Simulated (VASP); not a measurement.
# SrLa2Mn3O9 (P-1) in VASP: single point with PBE+U

Aim: the single point of SrLa2Mn3O9 with PBE+U.

Program: VASP 6.6.1. These are calculated values, not measurements. Logs are shortened: lines on timing, memory, paths and dates and some standing lists are left out, and cuts for length are marked.

## (1) The cell of the first run

The typed cell holds 30 atoms: a = 5.615 Å, b = 5.615 Å, c = 13.542 Å, α = 90.00°, β = 90.00°, γ = 120.00°.

## (2) Single point, PBE+U, collinear spin, ferromagnetic start

Input file INCAR:

```
  ALGO = Normal
  EDIFF = 1E-7
  ENCUT = 520
  GGA = PE
  ISIF = 2
  ISMEAR = -1
  ISPIN = 2
  KPAR = 4
  LASPH = True
  LCHARG = True
  LDAU = True
  LDAUJ = 0 0 0 0
  LDAUL = -1 2 -1 -1
  LDAUPRINT = 1
  LDAUTYPE = 2
  LDAUU = 0 5 0 0
  LMAXMIX = 6
  LORBIT = 11
  LREAL = Auto
  LVHAR = True
  LWAVE = False
  MAGMOM = 0 0 0 0 0 0 0 0 0 0 0 0 0 0 0 0 0 0 4.5 4.5 4.5 4.5 4.5 4.5 0 0 0 0 0 0
  NBANDS = 150
  NELM = 150
  PREC = Accurate
  SIGMA = 0.03
```

Input file KPOINTS:

```
k-points
0
Gamma
  4 4 1
```

Input file POSCAR:

```
SrLa2Mn3O9
1.0
    5.6150100000     -0.0000330000      0.0000240000
   -2.8075350000      4.8627620000      0.0000060000
    0.0000570000      0.0000480000     13.5419410000
O Mn Sr La
18 6 2 4
Direct
    0.5630200000      0.9963600000      0.2514600000
    0.0051300000      0.5668600000      0.2515000000
    0.4345800000      0.4384600000      0.2515200000
    0.0992600000      0.3259800000      0.0898400000
    0.6753700000      0.7733200000      0.0898100000
    0.2280300000      0.9020900000      0.0898000000
    0.2358600000      0.3416900000      0.5770900000
    0.6597600000      0.8943400000      0.5771200000
    0.1071000000      0.7655700000      0.5771300000
    0.7721000000      0.6713000000      0.4154700000
    0.3300000000      0.1008000000      0.4154300000
    0.9005400000      0.2292000000      0.4154100000
    0.8797700000      0.6617700000      0.9224500000
    0.3396500000      0.2181500000      0.9224600000
    0.7832800000      0.1216700000      0.9224700000
    0.4553600000      0.0058900000      0.7444800000
    0.9954700000      0.4495100000      0.7444600000
    0.5518400000      0.5459900000      0.7444500000
    0.0008900000      0.0005000000      1.0001800000
    0.3342300000      0.6671800000      0.1673700000
    0.6675600000      0.3338300000      0.3334600000
    0.0009000000      0.0004900000      0.4995500000
    0.3342300000      0.6671700000      0.6667400000
    0.6675600000      0.3338300000      0.8334600000
    0.3342400000      0.6672000000      0.9116300000
    0.0008900000      0.0004700000      0.7553000000
    0.3342200000      0.6671400000      0.4195400000
    0.0009000000      0.0005200000      0.2473900000
    0.6675600000      0.3338200000      0.0751000000
    0.6675600000      0.3338400000      0.5918200000
```

Potentials or basis: VASP PAW PBE potentials, release 64 (O, Mn_pv, Sr_sv, La).

Run with:

```console
$ cat potpaw_PBE.64/O/POTCAR potpaw_PBE.64/Mn_pv/POTCAR potpaw_PBE.64/Sr_sv/POTCAR potpaw_PBE.64/La/POTCAR > POTCAR
$ mpirun -np 4 vasp_std > vasp.out
```

OUTCAR:

```text
EDIFF = 1E-7
   ENCUT = 520
   GGA = PE
   ISIF = 2
   ISMEAR = -1
   ISPIN = 2
   LASPH = True
   LORBIT = 11
   LREAL = Auto
   NELM = 150
   PREC = Accurate

 ion  position               nearest neighbor table
   1  0.563  0.996  0.251-  20 2.00  21 2.01  28 2.45  27 2.81
   2  0.005  0.567  0.252-  20 2.00  21 2.01  28 2.45  27 2.81
   3  0.435  0.438  0.252-  20 2.00  21 2.01  28 2.45  27 2.80
   4  0.099  0.326  0.090-  20 2.00  19 2.03  29 2.45  28 2.68  25 2.95
   5  0.675  0.773  0.090-  20 2.00  19 2.03  29 2.45  28 2.68  25 2.95
   6  0.228  0.902  0.090-  20 2.00  19 2.03  29 2.45  28 2.68  25 2.95
   7  0.236  0.342  0.577-  22 2.00  23 2.03  30 2.45  27 2.68  26 2.95
   8  0.660  0.894  0.577-  22 2.00  23 2.03  30 2.45  27 2.68  26 2.95
   9  0.107  0.766  0.577-  22 2.00  23 2.03  30 2.45  27 2.68  26 2.95
  10  0.772  0.671  0.415-  22 2.00  21 2.01  27 2.45  28 2.81
  11  0.330  0.101  0.415-  22 2.00  21 2.01  27 2.45  28 2.81
  12  0.901  0.229  0.415-  22 2.00  21 2.01  27 2.45  28 2.80
  13  0.880  0.662  0.922-  19 1.97  24 2.02  25 2.54  29 2.62  26 2.81  25 3.08
  14  0.340  0.218  0.922-  19 1.97  24 2.02  25 2.54  29 2.62  26 2.81  25 3.08
  15  0.783  0.122  0.922-  19 1.97  24 2.02  25 2.54  29 2.62  26 2.81  25 3.08
  16  0.455  0.006  0.744-  23 1.97  24 2.02  26 2.54  30 2.62  25 2.81  26 3.08
  17  0.995  0.450  0.744-  23 1.97  24 2.02  26 2.54  30 2.62  25 2.81  26 3.08
  18  0.552  0.546  0.744-  23 1.97  24 2.02  26 2.54  30 2.62  25 2.81  26 3.08
  19  0.001  0.001  0.000-  13 1.97  15 1.97  14 1.97   5 2.03   6 2.03   4 2.03  26 3.32  28 3.35
                            29 3.40  29 3.40  29 3.40  25 3.46  25 3.46  25 3.46
  20  0.334  0.667  0.167-   6 2.00   4 2.00   5 2.00   1 2.00   2 2.00   3 2.00  27 3.41  28 3.42
                            28 3.42  28 3.42  25 3.46
  21  0.668  0.334  0.333-   1 2.01  10 2.01   3 2.01   2 2.01  11 2.01  12 2.01
  22  0.001  0.000  0.500-   9 2.00   7 2.00   8 2.00  12 2.00  11 2.00  10 2.00  28 3.41  27 3.42
                            27 3.42  27 3.42  26 3.46
  23  0.334  0.667  0.667-  16 1.97  17 1.97  18 1.97   9 2.03   8 2.03   7 2.03  25 3.32  27 3.35
                            30 3.40  30 3.40  30 3.40  26 3.46  26 3.46  26 3.46
  24  0.668  0.334  0.833-  16 2.02  15 2.02  18 2.02  14 2.02  17 2.02  13 2.02  29 3.27  30 3.27
                            25 3.41  26 3.41  26 3.41  25 3.41  26 3.41  25 3.41
  25  0.334  0.667  0.912-  13 2.54  15 2.54  14 2.54  16 2.81  17 2.81  18 2.81   6 2.95   5 2.95
                             4 2.95  15 3.08  13 3.08  14 3.08  23 3.32  24 3.41  24 3.41  24 3.41
  26  0.001  0.000  0.755-  17 2.54  16 2.54  18 2.54  13 2.81  14 2.81  15 2.81   9 2.95   8 2.95
                             7 2.95  18 3.08  16 3.08  17 3.08  19 3.32  24 3.41  24 3.41  24 3.41
  27  0.334  0.667  0.420-  11 2.45  10 2.45  12 2.45   7 2.68   8 2.68   9 2.68   3 2.80   2 2.81
                             1 2.81  23 3.35  20 3.41  22 3.42  22 3.42  22 3.42
  28  0.001  0.001  0.247-   2 2.45   1 2.45   3 2.45   4 2.68   5 2.68   6 2.68  12 2.80  11 2.81
                            10 2.81  19 3.35  22 3.41  20 3.42  20 3.42  20 3.42
  29  0.668  0.334  0.075-   5 2.45   6 2.45   4 2.45  15 2.62  14 2.62  13 2.62  24 3.27  19 3.40
                            19 3.40  19 3.40  25 3.93  25 3.93  25 3.93
  30  0.668  0.334  0.592-   8 2.45   9 2.45   7 2.45  18 2.62  17 2.62  16 2.62  24 3.27  23 3.40
                            23 3.40  23 3.40  26 3.93  26 3.93  26 3.93

  LATTYP: Found a hexagonal cell.
 ALAT       =     5.6150100001
 C/A-ratio  =     2.4117394270

  Lattice vectors:

 A1 = (   5.6150100000,  -0.0000330000,   0.0000240000)
 A2 = (  -2.8075350000,   4.8627620000,   0.0000060000)
 A3 = (   0.0000570000,   0.0000480000,  13.5419410000)

Analysis of symmetry for initial positions (statically):
=====================================================================
 Subroutine PRICEL returns:
 Original cell was already a primitive cell.

 Routine SETGRP: Setting up the symmetry group for a
 hexagonal supercell.

 Subroutine GETGRP returns: Found  1 space group operations
 (whereof  1 operations were pure point group operations)
 out of a pool of 24 trial point group operations.

The static configuration has the point symmetry C_1 .

Analysis of symmetry for dynamics (positions and initial velocities):
=====================================================================
 Subroutine PRICEL returns:
 Original cell was already a primitive cell.

 Routine SETGRP: Setting up the symmetry group for a
 hexagonal supercell.
[... 196 lines left out ...]
  energy-cutoff  :      520.00
  volume of cell :      369.75
 maximum number of plane-waves:      9999
 NGX is ok and might be reduce to    42
   NGX = 21   NGY = 21   NGZ = 51

atom =  19  type =  2  l = 2

 onsite density matrix

spin component  1
[... 182 lines left out ...]
  o =  0.0479  v =  0.0000  0.0000  0.0000  0.0000  0.0000  0.8086 -0.3334 -0.0000  0.4542 -0.1694      0.0000  0.0000  0.0000  0.0000  0.0000  0.0000  0.0000  0.0000  0.0000  0.0000
  o =  0.0479  v =  0.0000  0.0000  0.0000  0.0000  0.0000 -0.1695 -0.4544  0.0001 -0.3334 -0.8085      0.0000  0.0000  0.0000  0.0000  0.0000  0.0000  0.0000  0.0000  0.0000  0.0000
  o =  0.0537  v =  0.0000  0.0000  0.0000  0.0000  0.0000  0.0001  0.0002  1.0000  0.0000  0.0000      0.0000  0.0000  0.0000  0.0000  0.0000  0.0000  0.0000  0.0000  0.0000  0.0000
  o =  0.1643  v =  0.0000  0.0000  0.0000  0.0000  0.0000  0.1434 -0.6402  0.0001 -0.5220  0.5450      0.0000  0.0000  0.0000  0.0000  0.0000  0.0000  0.0000  0.0000  0.0000  0.0000
  o =  0.1644  v =  0.0000  0.0000  0.0000  0.0000  0.0000 -0.5448 -0.5220  0.0001  0.6403  0.1435      0.0000  0.0000  0.0000  0.0000  0.0000  0.0000  0.0000  0.0000  0.0000  0.0000
  o =  0.7462  v =  0.5656  0.4509 -0.0002 -0.6902 -0.0200  0.0000  0.0000  0.0000  0.0000  0.0000      0.0000  0.0000  0.0000  0.0000  0.0000  0.0000  0.0000  0.0000  0.0000  0.0000
  o =  0.7463  v = -0.0199  0.6900 -0.0001  0.4509 -0.5658  0.0000  0.0000  0.0000  0.0000  0.0000      0.0000  0.0000  0.0000  0.0000  0.0000  0.0000  0.0000  0.0000  0.0000  0.0000
  o =  0.9602  v = -0.0009  0.0006  1.0000 -0.0006  0.0001  0.0000  0.0000  0.0000  0.0000  0.0000      0.0000  0.0000  0.0000  0.0000  0.0000  0.0000  0.0000  0.0000  0.0000  0.0000
  o =  0.9610  v =  0.5818 -0.5499  0.0010  0.1343 -0.5840  0.0000  0.0000  0.0000  0.0000  0.0000      0.0000  0.0000  0.0000  0.0000  0.0000  0.0000  0.0000  0.0000  0.0000  0.0000
  o =  0.9610  v = -0.5842 -0.1346 -0.0008 -0.5498 -0.5817  0.0000  0.0000  0.0000  0.0000  0.0000      0.0000  0.0000  0.0000  0.0000  0.0000  0.0000  0.0000  0.0000  0.0000  0.0000

 number of electron     250.0000015 magnetization      22.0006273

 Free energy of the ion-electron system (eV)
  ---------------------------------------------------
  ext. energy  EPLUGINS =         0.00000000
  ---------------------------------------------------
  free energy    TOTEN  =      -226.02521492 eV

  energy without entropy =     -226.01390328  energy(sigma->0) =     -226.01955910

 E-fermi :   6.0047     XC(G=0): -11.3478

 val. band max:        5.9953770908   @ k =  -0.2500   0.2500   0.0000
 cond. band min:       6.1560895744   @ k =   0.5000   0.0000   0.0000
 fundamental gap:      0.1607124835
 Fermi energy:         6.0047403655

 spin component 1

 k-point     1 :       0.0000    0.0000    0.0000
  band No.  band energies     occupation
      1     -44.3760      1.00000
      2     -44.3759      1.00000
      3     -44.3718      1.00000
      4     -44.3717      1.00000
      5     -44.3717      1.00000
      6     -44.3717      1.00000
[... 1389 lines left out ...]
    136       5.8253      0.99748
    137       5.8584      0.99244
 Fermi energy:         6.0047403655

 spin component 2

 k-point     1 :       0.0000    0.0000    0.0000
  band No.  band energies     occupation
      1     -40.1881      1.00000
      2     -40.1881      1.00000
      3     -40.1880      1.00000
      4     -40.1880      1.00000
      5     -40.1605      1.00000
      6     -40.1604      1.00000
[... 1389 lines left out ...]
    136      10.1154      0.00000
    137      10.1304      0.00000
 [bands above 137 left out]

------------------------ aborting loop because EDIFF is reached ----------------------------------------

  FORCE on cell =-STRESS in cart. coord.  units (eV):
  Direction    XX          YY          ZZ          XY          YZ          ZX
  --------------------------------------------------------------------------------------
  -------------------------------------------------------------------------------------
  Total       -1.4817969     -1.4766835     -1.3637668     -0.0002111     -0.0007089     -0.0023149
  in kB       -6.4207574     -6.3986009     -5.9093228     -0.0009147     -0.0030718     -0.0100305
  external PRESSURE =      -6.2428937 kB  Pullay stress =       0.0000000 kB

 VOLUME and BASIS-vectors are now :
 -----------------------------------------------------------------------------
  energy-cutoff  :      520.00
  volume of cell :      369.75
      direct lattice vectors                 reciprocal lattice vectors
     5.615010000 -0.000033000  0.000024000     0.178094677  0.102823671 -0.000001114
    -2.807535000  4.862762000  0.000006000     0.000001209  0.205645144 -0.000000729
     0.000057000  0.000048000 13.541941000    -0.000000316 -0.000000273  0.073844658

 POSITION                                       TOTAL-FORCE (eV/Angst)
 -----------------------------------------------------------------------------------
      0.36406      4.84506      3.40528        -0.024764      0.002511     -0.003697
     -1.56266      2.75652      3.40580         0.008685     -0.022425     -0.003509
      1.20919      2.13212      3.40608         0.015634      0.019606     -0.004482
     -0.35785      1.58516      1.21661         0.029512      0.015884     -0.008622
      1.62109      3.76045      1.21622        -0.027971      0.017098     -0.007516
     -1.25225      4.38665      1.21608        -0.000565     -0.031337     -0.008562
[... 22 lines left out ...]
      2.81115      1.62327      1.01702        -0.000333     -0.000097      0.003118
      2.81112      1.62339      8.01441         0.000143      0.000297     -0.002928
 -----------------------------------------------------------------------------------
    total drift:                               -0.002050     -0.003293     -0.000385

  FREE ENERGIE OF THE ION-ELECTRON SYSTEM (eV)
  ---------------------------------------------------
  free  energy   TOTEN  =      -226.0252149171 eV

  energy  without entropy=     -226.0139032816  energy(sigma->0) =     -226.01955910

 total charge

# of ion       s       p       d       f       tot
--------------------------------------------------
    1        1.565   3.442   0.000   0.000   5.007
    2        1.565   3.442   0.000   0.000   5.007
    3        1.565   3.442   0.000   0.000   5.007
    4        1.563   3.446   0.000   0.000   5.009
    5        1.563   3.446   0.000   0.000   5.009
    6        1.563   3.446   0.000   0.000   5.009
[... 22 lines left out ...]
   29        2.010   5.700   0.566   0.206   8.481
   30        2.010   5.700   0.566   0.206   8.481
--------------------------------------------------
tot         41.918 134.371  31.618   0.824 208.731

 magnetization (x)

# of ion       s       p       d       f       tot
--------------------------------------------------
    1        0.003  -0.097   0.000   0.000  -0.094
    2        0.003  -0.097   0.000   0.000  -0.094
    3        0.003  -0.097   0.000   0.000  -0.094
    4        0.003  -0.088   0.000   0.000  -0.085
    5        0.003  -0.088   0.000   0.000  -0.085
    6        0.003  -0.088   0.000   0.000  -0.085
[... 22 lines left out ...]
   29        0.001   0.000   0.014   0.006   0.021
   30        0.001   0.000   0.014   0.006   0.021
--------------------------------------------------
tot          0.209  -1.605  22.955   0.022  21.580
```

Wall time 13 min (4 MPI ranks of AMD EPYC 9R45 (Zen 5), shared host); peak memory 1.1 GiB.

Results:

* Free energy: -226.0252 eV
* Pressure: -0.6 GPa
* Largest force: 0.059 eV/Å
* Band gap on the k mesh: zero (filled and empty bands overlap)
* Net moment: 22.00 μB per cell
* Site moments: O -0.09, -0.11, -0.10; Mn +3.82, +3.83, +3.97, +3.94; Sr +0.01; La +0.02 μB
* Valence electrons inside the program's atomic spheres: O 5.01, 5.00; Mn 11.45, 11.46, 11.44, 11.42; Sr 8.00; La 8.48

Forces on the atoms (eV/Å):
```
O   -0.025  0.003 -0.004
O    0.009 -0.022 -0.004
O    0.016  0.020 -0.004
O    0.030  0.016 -0.009
O   -0.028  0.017 -0.008
O   -0.001 -0.031 -0.009
O   -0.028 -0.017  0.008
O    0.030 -0.016  0.010
O    0.000  0.034  0.010
O    0.024 -0.004  0.003
O   -0.010  0.023  0.002
O   -0.016 -0.019  0.002
O   -0.056  0.019 -0.008
O    0.012 -0.056 -0.006
O    0.043  0.036 -0.008
O    0.054 -0.021  0.007
O   -0.011  0.057  0.009
O   -0.044 -0.038  0.007
Mn   0.001  0.000  0.008
Mn   0.000  0.000  0.038
Mn   0.001  0.000  0.001
Mn   0.000  0.000 -0.037
Mn   0.001  0.000 -0.006
Mn   0.001  0.001  0.000
Sr  -0.001 -0.001  0.003
Sr  -0.001  0.000 -0.004
La   0.000  0.000 -0.003
La   0.000  0.000  0.001
La   0.000  0.000  0.003
La   0.000  0.000 -0.003
```

Levels at points of the mesh, in eV from the Fermi level:
Spin up:
```tsv
k point	band 134	band 135	band 136	band 137	band 138	band 139
(0.00, 0.00, 0.00)	-0.76	-0.09	-0.09	0.18	0.18	1.62
(0.50, 0.00, 0.00)	-0.36	-0.06	0.15	0.45	0.51	0.80
(0.00, 0.50, 0.00)	-0.36	-0.06	0.15	0.45	0.51	0.80
(0.50, 0.50, 0.00)	-0.36	-0.06	0.15	0.45	0.51	0.80
```
Spin down:
```tsv
k point	band 112	band 113	band 114	band 115	band 116	band 117
(0.00, 0.00, 0.00)	-1.08	-0.97	-0.91	3.17	3.20	3.20
(0.50, 0.00, 0.00)	-1.12	-1.06	-0.83	3.20	3.50	3.57
(0.00, 0.50, 0.00)	-1.12	-1.06	-0.83	3.20	3.50	3.57
(0.50, 0.50, 0.00)	-1.12	-1.06	-0.83	3.20	3.50	3.57
```

Eigenvalues of the final occupation matrices:
```tsv
site	spin	trace	eigenvalues
site 19 d	1	4.31	0.71 0.71 0.96 0.96 0.96
site 19 d	2	0.54	0.06 0.06 0.06 0.18 0.18
site 20 d	1	4.31	0.71 0.71 0.96 0.96 0.96
site 20 d	2	0.53	0.05 0.05 0.05 0.19 0.19
site 21 d	1	4.40	0.76 0.76 0.96 0.96 0.96
site 21 d	2	0.47	0.05 0.05 0.05 0.16 0.16
site 22 d	1	4.31	0.71 0.71 0.96 0.96 0.96
site 22 d	2	0.53	0.05 0.05 0.05 0.19 0.19
site 23 d	1	4.31	0.71 0.71 0.96 0.96 0.96
site 23 d	2	0.54	0.06 0.06 0.06 0.18 0.18
site 24 d	1	4.37	0.75 0.75 0.96 0.96 0.96
site 24 d	2	0.48	0.05 0.05 0.05 0.16 0.16
```

Caveat: the k points lie up to 0.46 Å⁻¹ apart; spin-orbit coupling is left out, which moves the levels of the heavy elements; only a ferromagnetic start was run, and an antiferromagnetic order may lie lower in energy.
